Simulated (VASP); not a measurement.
A run of VASP 6.6.1:

INCAR

```
PREC = Accurate
ENCUT = 520
EDIFF = 1E-7
ISMEAR = 0
SIGMA = 0.01
LREAL = False
LASPH = True
NELM = 60
ALGO = Normal
ISIF = 2
LWAVE = False
LCHARG = False
GGA = PS
NBANDS = 23
```

File KPOINTS:

```
regular mesh
0
Gamma
  5 5 5
```

The input POSCAR:

```
NaMgF3
1.0
    3.8760000000      0.0000000000      0.0000000000
    0.0000000000      3.8760000000      0.0000000000
    0.0000000000      0.0000000000      3.8760000000
Na Mg F
1 1 3
Direct
    0.0000000000      0.0000000000      0.0000000000
    0.5000000000      0.5000000000      0.5000000000
    0.5000000000      0.5000000000      0.0000000000
    0.0000000000      0.5000000000      0.5000000000
    0.5000000000      0.0000000000      0.5000000000
```

Potentials or basis: VASP PAW PBE potentials, release 64 (Na_pv, Mg, F).

Run with:

```console
$ cat potpaw_PBE.64/Na_pv/POTCAR potpaw_PBE.64/Mg/POTCAR potpaw_PBE.64/F/POTCAR > POTCAR
$ mpirun -np 1 vasp_std > vasp.out
```

Hardware: 1 thread of Intel(R) Xeon(R) 6975P-C (Granite Rapids) (shared host).

Problem. How long does it take, and how much memory?

Solution. Run time: 9.9 s on 1 thread of Intel(R) Xeon(R) 6975P-C (Granite Rapids), with other jobs on the host, peak memory 0.16 GiB. Counts: scf iterations 14, k points 10.
